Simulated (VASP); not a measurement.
# CsEuCl3 (P4mm) in VASP: single point with PBEsol

Aim: the single point of CsEuCl3 with PBEsol.

The COD entry that gives the cell may itself be a prediction, so a difference from it is no test against experiment.

Program: VASP 6.6.1. These are calculated values, not measurements. Logs are shortened: lines on timing, memory, paths and dates and some standing lists are left out, and cuts for length are marked.

## Step 1: The cell of the first run

It takes space group P4mm (No. 99, tetragonal). Conventional cell: a = 5.551 Å, b = 5.551 Å, c = 5.542 Å, α = 90.00°, β = 90.00°, γ = 90.00°. Within 5.1 Å of Cs (site symmetry 4mm) lie 12 Cl at 3.89 to 3.95 Å and 8 Eu at 4.79 to 4.81 Å. Within 3.6 Å of Eu (site symmetry 4mm) lie 6 Cl at 2.77 to 2.78 Å. Cl (site symmetry 4mm) has 2 Eu at 2.77 Å within 3.6 Å. Within 3.7 Å of Cl (site symmetry 2mm) lie 2 Eu at 2.78 Å.

## Step 2: Single point, PBEsol, collinear spin, ferromagnetic start

The input, INCAR:

```
PREC = Accurate
ENCUT = 520
EDIFF = 1E-6
ISMEAR = 0
SIGMA = 0.02
LREAL = False
LASPH = True
NELM = 150
ALGO = Normal
ISIF = 2
LWAVE = False
LCHARG = True
ISPIN = 2
MAGMOM = 0 7.46 0 0 0
LORBIT = 11
LMAXMIX = 6
GGA = PS
LELF = True
LVHAR = True
NBANDS = 36
```

The input, KPOINTS:

```
Automatic mesh
0
Gamma
  6 6 6
```

The input, POSCAR:

```
CsEuCl3
1.0
    5.5509332650      0.0000000000      0.0000000000
    0.0000000000      5.5509332650      0.0000000000
    0.0000000000      0.0000000000      5.5417578762
Cs Eu Cl
1 1 3
Direct
    0.0000000000      0.0000000000      0.0013309134
    0.5000000000      0.5000000000      0.4981435618
    0.5000000000      0.5000000000      0.9976973504
    0.0000000000      0.5000000000      0.4944140872
    0.5000000000      0.0000000000      0.4944140872
```

Potentials or basis: VASP PAW PBE potentials, release 64 (Cs_sv, Eu, Cl).

Command:

```
> cat potpaw_PBE.64/Cs_sv/POTCAR potpaw_PBE.64/Eu/POTCAR potpaw_PBE.64/Cl/POTCAR > POTCAR
> mpirun -np 1 vasp_std > vasp.out
```

OUTCAR:

```text
PREC = Accurate
   ENCUT = 520
   EDIFF = 1E-6
   ISMEAR = 0
   LREAL = False
   LASPH = True
   NELM = 150
   ISIF = 2
   ISPIN = 2
   LORBIT = 11
   GGA = PS

 ion  position               nearest neighbor table
   1  0.000  0.000  0.001-
   2  0.500  0.500  0.498-   3 2.77   3 2.77   5 2.78   4 2.78   5 2.78   4 2.78
   3  0.500  0.500  0.998-   2 2.77   2 2.77
   4  0.000  0.500  0.494-   2 2.78   2 2.78
   5  0.500  0.000  0.494-   2 2.78   2 2.78

  LATTYP: Found a simple tetragonal cell.
 ALAT       =     5.5509332650
 C/A-ratio  =     0.9983470547

  Lattice vectors:

 A1 = (   5.5509332650,   0.0000000000,   0.0000000000)
 A2 = (   0.0000000000,   5.5509332650,   0.0000000000)
 A3 = (   0.0000000000,   0.0000000000,   5.5417578762)

Analysis of symmetry for initial positions (statically):
=====================================================================
 Subroutine PRICEL returns:
 Original cell was already a primitive cell.

 Routine SETGRP: Setting up the symmetry group for a
 simple tetragonal supercell.

 Subroutine GETGRP returns: Found  8 space group operations
 (whereof  8 operations were pure point group operations)
 out of a pool of 16 trial point group operations.

The static configuration has the point symmetry C_4v.

Analysis of symmetry for dynamics (positions and initial velocities):
=====================================================================
 Subroutine PRICEL returns:
 Original cell was already a primitive cell.

 Routine SETGRP: Setting up the symmetry group for a
 simple tetragonal supercell.

 Subroutine GETGRP returns: Found  8 space group operations
 (whereof  8 operations were pure point group operations)
 out of a pool of 16 trial point group operations.

The dynamic configuration has the point symmetry C_4v.

Analysis of structural, dynamic, and magnetic symmetry:
=====================================================================
 Subroutine PRICEL returns:
 Original cell was already a primitive cell.

 Routine SETGRP: Setting up the symmetry group for a
 simple tetragonal supercell.

 Subroutine GETGRP returns: Found  8 space group operations
 (whereof  8 operations were pure point group operations)
 out of a pool of 16 trial point group operations.

The overall configuration has the point symmetry C_4v.

 Subroutine INISYM returns: Found  8 space group operations
 (whereof  8 operations are pure point group operations),
 and found     1 'primitive' translations

----------------------------------------------------------------------------------------

                                     Primitive cell

  volume of cell :     170.7574

  direct lattice vectors                    reciprocal lattice vectors
     5.550933265  0.000000000  0.000000000     0.180149887  0.000000000  0.000000000
     0.000000000  5.550933265  0.000000000     0.000000000  0.180149887  0.000000000
     0.000000000  0.000000000  5.541757876     0.000000000  0.000000000  0.180448158

  length of vectors
     5.550933265  5.550933265  5.541757876     0.180149887  0.180149887  0.180448158

  position of ions in fractional coordinates (direct lattice)
     0.000000000  0.000000000  0.001330913
     0.500000000  0.500000000  0.498143562
     0.500000000  0.500000000  0.997697350
     0.000000000  0.500000000  0.494414087
     0.500000000  0.000000000  0.494414087

  ion indices of the primitive-cell ions
   primitive index   ion index
                 1           1
                 2           2
                 3           3
                 4           4
                 5           5

----------------------------------------------------------------------------------------

 KPOINTS: Automatic mesh

Automatic generation of k-mesh.
 Grid dimensions read from file:
 generate k-points for:    6    6    6

 Generating k-lattice:

  Cartesian coordinates                     Fractional coordinates (reciprocal lattice)
     0.030024981  0.000000000  0.000000000     0.166666667  0.000000000  0.000000000
     0.000000000  0.030024981  0.000000000     0.000000000  0.166666667  0.000000000
     0.000000000  0.000000000  0.030074693     0.000000000  0.000000000  0.166666667

  Length of vectors
     0.030024981  0.030024981  0.030074693

  Shift w.r.t. Gamma in fractional coordinates (k-lattice)
     0.000000000  0.000000000  0.000000000

 Subroutine IBZKPT returns following result:
 ===========================================

 Found     40 irreducible k-points:

 Following reciprocal coordinates:
            Coordinates               Weight
  0.000000  0.000000  0.000000      1.000000
  0.166667  0.000000  0.000000      4.000000
  0.333333  0.000000  0.000000      4.000000
  0.500000  0.000000  0.000000      2.000000
  0.166667  0.166667  0.000000      4.000000
  0.333333  0.166667  0.000000      8.000000
[... 16 lines left out ...]
  0.333333  0.000000  0.333333      8.000000
  0.500000  0.000000  0.333333      4.000000
 [... further k-points ...]
   k-points           NKPTS =     40   k-points in BZ     NKDIM =     40   number of bands    NBANDS=     36
   number of dos      NEDOS =    301   number of ions     NIONS =      5
   total plane-waves  NPLWV =  74088
   dimension x,y,z NGX =    42 NGY =   42 NGZ =   42
   dimension x,y,z NGXF=    84 NGYF=   84 NGZF=   84
   ions per type =               1   1   3
   NGX,Y,Z   is equivalent  to a cutoff of  12.58, 12.58, 12.60 a.u.
   NGXF,Y,Z  is equivalent  to a cutoff of  25.16, 25.16, 25.20 a.u.
 SYSTEM =  unknown system
   PREC   = accura    normal or accurate (medium, high low for compatibility)
   ISTART =      0    job   : 0-new  1-cont  2-samecut
   ICHARG =      2    charge: 1-file 2-atom 10-const
   ISPIN  =      2    spin polarized calculation?
   LNONCOLLINEAR =      F non collinear calculations
   LSORBIT =      F    spin-orbit coupling
   LASPH  =      T    aspherical Exc in radial PAW
   ENCUT  =  520.0 eV  38.22 Ry    6.18 a.u.  10.32 10.32 10.30*2*pi/ulx,y,z
   NELM   =    150;   NELMIN=  2; NELMDL= -5     # of ELM steps
   EDIFF  = 0.1E-05   stopping-criterion for ELM
   LREAL  =      F    real-space projection
   EDIFFG = 0.1E-04   stopping-criterion for IOM
   NSW    =      0    number of steps for IOM
   IBRION =     -1    ionic relax: 0-MD 1-quasi-New 2-CG
   NFREE  =      0    steps in history (QN), initial steepest desc. (CG)
   ISIF   =      2    stress and relaxation
   ISYM   =      2    0-nonsym 1-usesym 2-fastsym
   POTIM  = 0.5000    time-step for ionic-motion
   TEBEG  =    0.0;   TEEND  =   0.0 temperature during run
   PSTRESS=    0.0 pullay stress
   NELECT =      47.0000    total number of electrons
   NUPDOWN=      -1.0000    fix difference up-down
   EMIN   =  10.00;   EMAX   =-10.00  energy-range for DOS
   EFERMI =   0.00;   METHOD = LEGACY
   ISMEAR =     0;   SIGMA  =   0.02  broadening in eV -4-tet -1-fermi 0-gaus
   EFERMI_NEDOS =   21; number of points for ismear=-14 and -15
   IALGO  =     38    algorithm
   IMIX   =      4    mixing-type and parameters
     AMIX     =   0.40;   BMIX     =  1.00
     AMIX_MAG =   1.60;   BMIX_MAG =  1.00
  volume/ion in A,a.u.               =      34.15       230.47
  Fermi-wavevector in a.u.,A,eV,Ry     =   1.064913  2.012394 15.429556  1.134040
  Thomas-Fermi vector in A             =   2.200448
   LORBIT       =     11    0 simple, 1 ext, 2 COOP (PROOUT), +10 PAW based schemes
   GGA     = PS    functional components
   LHFCALC =     F    Hartree Fock is set to
   AEXX    =    0.0000 exact exchange contribution
   IVDW    =     0    specifies the selected vdW correction
   LEPSILON=     F    determine dielectric tensor
   LRPA    =     F    only Hartree local field effects (RPA)
 spin polarized calculation
 Gauss-broadening in eV      SIGMA  =   0.02
  energy-cutoff  :      520.00
  volume of cell :      170.76
 maximum number of plane-waves:      4632
 NGX is ok and might be reduce to    42
   NGX = 21   NGY = 21   NGZ = 21

 number of electron      46.9999986 magnetization       6.9999926

 Free energy of the ion-electron system (eV)
  ---------------------------------------------------
  ext. energy  EPLUGINS =         0.00000000
  ---------------------------------------------------
  free energy    TOTEN  =       -29.74191882 eV

  energy without entropy =      -29.74191882  energy(sigma->0) =      -29.74191882

 E-fermi :   3.5911     XC(G=0):  -8.1479

 val. band max:        3.4882995809   @ k =   0.0000   0.0000   0.0000
 cond. band min:       3.9043400679   @ k =   0.0000   0.0000   0.0000
 fundamental gap:      0.4160404870
 Fermi energy:         3.5910932921

 spin component 1

 k-point     1 :       0.0000    0.0000    0.0000
  band No.  band energies     occupation
      1     -38.2356      1.00000
      2     -20.2139      1.00000
      3     -17.2543      1.00000
      4     -17.2519      1.00000
      5     -17.2519      1.00000
      6     -13.7575      1.00000
[... 27 lines left out ...]
     34       6.3032      0.00000
     35       6.3090      0.00000

 k-point     2 :       0.1667    0.0000    0.0000
  band No.  band energies     occupation
      1     -38.2355      1.00000
      2     -20.2133      1.00000
      3     -17.2946      1.00000
      4     -17.2540      1.00000
      5     -17.2516      1.00000
      6     -13.7251      1.00000
[... 27 lines left out ...]
     34       6.3123      0.00000
     35       6.6370      0.00000
[... 796 lines left out ...]
     34       6.7059      0.00000
     35       7.2244      0.00000

 k-point    24 :       0.5000    0.0000    0.3333
  band No.  band energies     occupation
      1     -38.2351      1.00000
      2     -20.2096      1.00000
      3     -17.4126      1.00000
      4     -17.3794      1.00000
      5     -17.2497      1.00000
      6     -13.6100      1.00000
[... 27 lines left out ...]
     34       6.8844      0.00000
     35       7.3186      0.00000

 [... further k-points ...]

 spin component 2

 k-point     1 :       0.0000    0.0000    0.0000
  band No.  band energies     occupation
      1     -35.1461      1.00000
      2     -20.2125      1.00000
      3     -15.0573      1.00000
      4     -15.0540      1.00000
      5     -15.0540      1.00000
      6     -13.7468      1.00000
[... 27 lines left out ...]
     34       8.0726      0.00000
     35       8.1234      0.00000

 k-point     2 :       0.1667    0.0000    0.0000
  band No.  band energies     occupation
      1     -35.1460      1.00000
      2     -20.2118      1.00000
      3     -15.2067      1.00000
      4     -15.0567      1.00000
      5     -15.0534      1.00000
      6     -13.7025      1.00000
[... 27 lines left out ...]
     34       8.0427      0.00000
     35       8.0704      0.00000
[... 796 lines left out ...]
     34       8.0298      0.00000
     35       8.0629      0.00000

 k-point    24 :       0.5000    0.0000    0.3333
  band No.  band energies     occupation
      1     -35.1452      1.00000
      2     -20.2081      1.00000
      3     -15.5261      1.00000
      4     -15.4434      1.00000
      5     -15.0499      1.00000
      6     -13.6067      1.00000
[... 27 lines left out ...]
     34       8.0528      0.00000
     35       8.0881      0.00000

 [... further k-points ...]

 [bands above 35 left out]

------------------------ aborting loop because EDIFF is reached ----------------------------------------

  FORCE on cell =-STRESS in cart. coord.  units (eV):
  Direction    XX          YY          ZZ          XY          YZ          ZX
  --------------------------------------------------------------------------------------
  -------------------------------------------------------------------------------------
  Total       -0.1451358     -0.1451358     -0.0481216      0.0000000      0.0000000      0.0000000
  in kB       -1.3617754     -1.3617754     -0.4515138      0.0000000      0.0000000      0.0000000
  external PRESSURE =      -1.0583549 kB  Pullay stress =       0.0000000 kB

 VOLUME and BASIS-vectors are now :
 -----------------------------------------------------------------------------
  energy-cutoff  :      520.00
  volume of cell :      170.76
      direct lattice vectors                 reciprocal lattice vectors
     5.550933265  0.000000000  0.000000000     0.180149887  0.000000000  0.000000000
     0.000000000  5.550933265  0.000000000     0.000000000  0.180149887  0.000000000
     0.000000000  0.000000000  5.541757876     0.000000000  0.000000000  0.180448158

 POSITION                                       TOTAL-FORCE (eV/Angst)
 -----------------------------------------------------------------------------------
      0.00000      0.00000      0.00738        -0.000000      0.000000      0.003022
      2.77547      2.77547      2.76059         0.000000      0.000000     -0.004347
      2.77547      2.77547      5.52900        -0.000000     -0.000000     -0.004277
      0.00000      2.77547      2.73992         0.000000     -0.000000      0.002801
      2.77547      0.00000      2.73992        -0.000000      0.000000      0.002801
 -----------------------------------------------------------------------------------
    total drift:                                0.000000      0.000000      0.000007

  FREE ENERGIE OF THE ION-ELECTRON SYSTEM (eV)
  ---------------------------------------------------
  free  energy   TOTEN  =       -29.7419188226 eV

  energy  without entropy=      -29.7419188226  energy(sigma->0) =      -29.74191882

 total charge

# of ion       s       p       d       f       tot
--------------------------------------------------
    1        1.840   4.698   0.015   0.000   6.553
    2        2.025   5.756   0.270   6.782  14.832
    3        1.581   3.543   0.000   0.000   5.124
    4        1.581   3.542   0.000   0.000   5.123
    5        1.581   3.542   0.000   0.000   5.123
--------------------------------------------------
tot          8.608  21.080   0.285   6.782  36.755

 magnetization (x)

# of ion       s       p       d       f       tot
--------------------------------------------------
    1        0.000   0.000   0.001   0.000   0.002
    2       -0.012  -0.103   0.044   6.736   6.664
    3       -0.002  -0.017   0.000   0.000  -0.019
    4       -0.002  -0.017   0.000   0.000  -0.018
    5       -0.002  -0.017   0.000   0.000  -0.018
--------------------------------------------------
tot         -0.017  -0.154   0.045   6.736   6.610
```

It took 6.5 min on 1 thread of Intel Xeon 6975P-C (Granite Rapids), shared host; peak memory 0.59 GiB.

Results:

- Free energy: -29.7419 eV
- Pressure: -0.1 GPa
- Largest force: 0.004 eV/Å
- Band gap on the k mesh: 0.42 eV, direct
- Net moment: 7.00 μB per cell
- Site moments: Cs +0.00; Eu +6.66; Cl -0.02 μB
- Valence electrons inside the program's atomic spheres: Cs 6.55; Eu 14.83; Cl 5.12

Forces on the atoms (eV/Å):
```
Cs   0.000  0.000  0.003
Eu   0.000  0.000 -0.004
Cl   0.000  0.000 -0.004
Cl   0.000  0.000  0.003
Cl   0.000  0.000  0.003
```

Stress tensor (GPa, compression positive):
```
-0.14  0.00  0.00
 0.00 -0.14  0.00
 0.00  0.00 -0.05
```

Levels at points of the mesh, in eV from the valence-band top:
Spin up:
```tsv
k point	band 24	band 25	band 26	band 27	band 28	band 29	band 30	band 31
(0.00, 0.00, 0.00)	-0.10	0.00	0.00	0.00	0.42	0.63	0.63	0.63
(0.50, 0.00, 0.00)	-0.13	-0.11	-0.03	-0.03	0.88	2.04	2.06	2.12
(0.50, 0.50, 0.00)	-0.17	-0.12	-0.12	-0.12	2.03	2.03	2.43	2.91
(0.00, 0.00, 0.50)	-0.13	-0.11	-0.03	-0.03	0.88	2.07	2.07	2.11
(0.50, 0.00, 0.50)	-0.17	-0.12	-0.12	-0.12	2.03	2.04	2.42	2.92
(0.50, 0.50, 0.50)	-0.21	-0.21	-0.21	-0.20	2.21	2.21	2.21	2.64
```
Spin down:
| k point | band 16 | band 17 | band 18 | band 19 | band 20 | band 21 | band 22 | band 23 | band 24 | band 25 |
| --- | --- | --- | --- | --- | --- | --- | --- | --- | --- | --- |
| (0.00, 0.00, 0.00) | -5.09 | -5.09 | -4.79 | -4.79 | -4.79 | 0.51 | 1.16 | 1.16 | 1.16 | 1.74 |
| (0.50, 0.00, 0.00) | -5.31 | -5.31 | -5.22 | -4.89 | -4.89 | 1.52 | 2.09 | 2.53 | 2.73 | 2.74 |
| (0.50, 0.50, 0.00) | -5.42 | -5.20 | -5.20 | -5.13 | -4.63 | 2.63 | 2.63 | 2.69 | 3.29 | 3.38 |
| (0.00, 0.00, 0.50) | -5.32 | -5.32 | -5.22 | -4.89 | -4.89 | 1.52 | 2.10 | 2.53 | 2.74 | 2.76 |
| (0.50, 0.00, 0.50) | -5.42 | -5.20 | -5.20 | -5.13 | -4.63 | 2.63 | 2.64 | 2.68 | 3.30 | 3.38 |
| (0.50, 0.50, 0.50) | -5.87 | -5.86 | -4.62 | -4.62 | -4.62 | 2.13 | 2.13 | 2.13 | 2.49 | 4.19 |

Caveat: the PAW data sets were made with another functional, which shifts forces and pressure a little; spin-orbit coupling is left out, which moves the levels of the heavy elements; a cell with one magnetic atom can't hold antiferromagnetic order, which such compounds often take; without U or exact exchange the f levels are misplaced, which can shift volumes. A k mesh can miss the band edges.
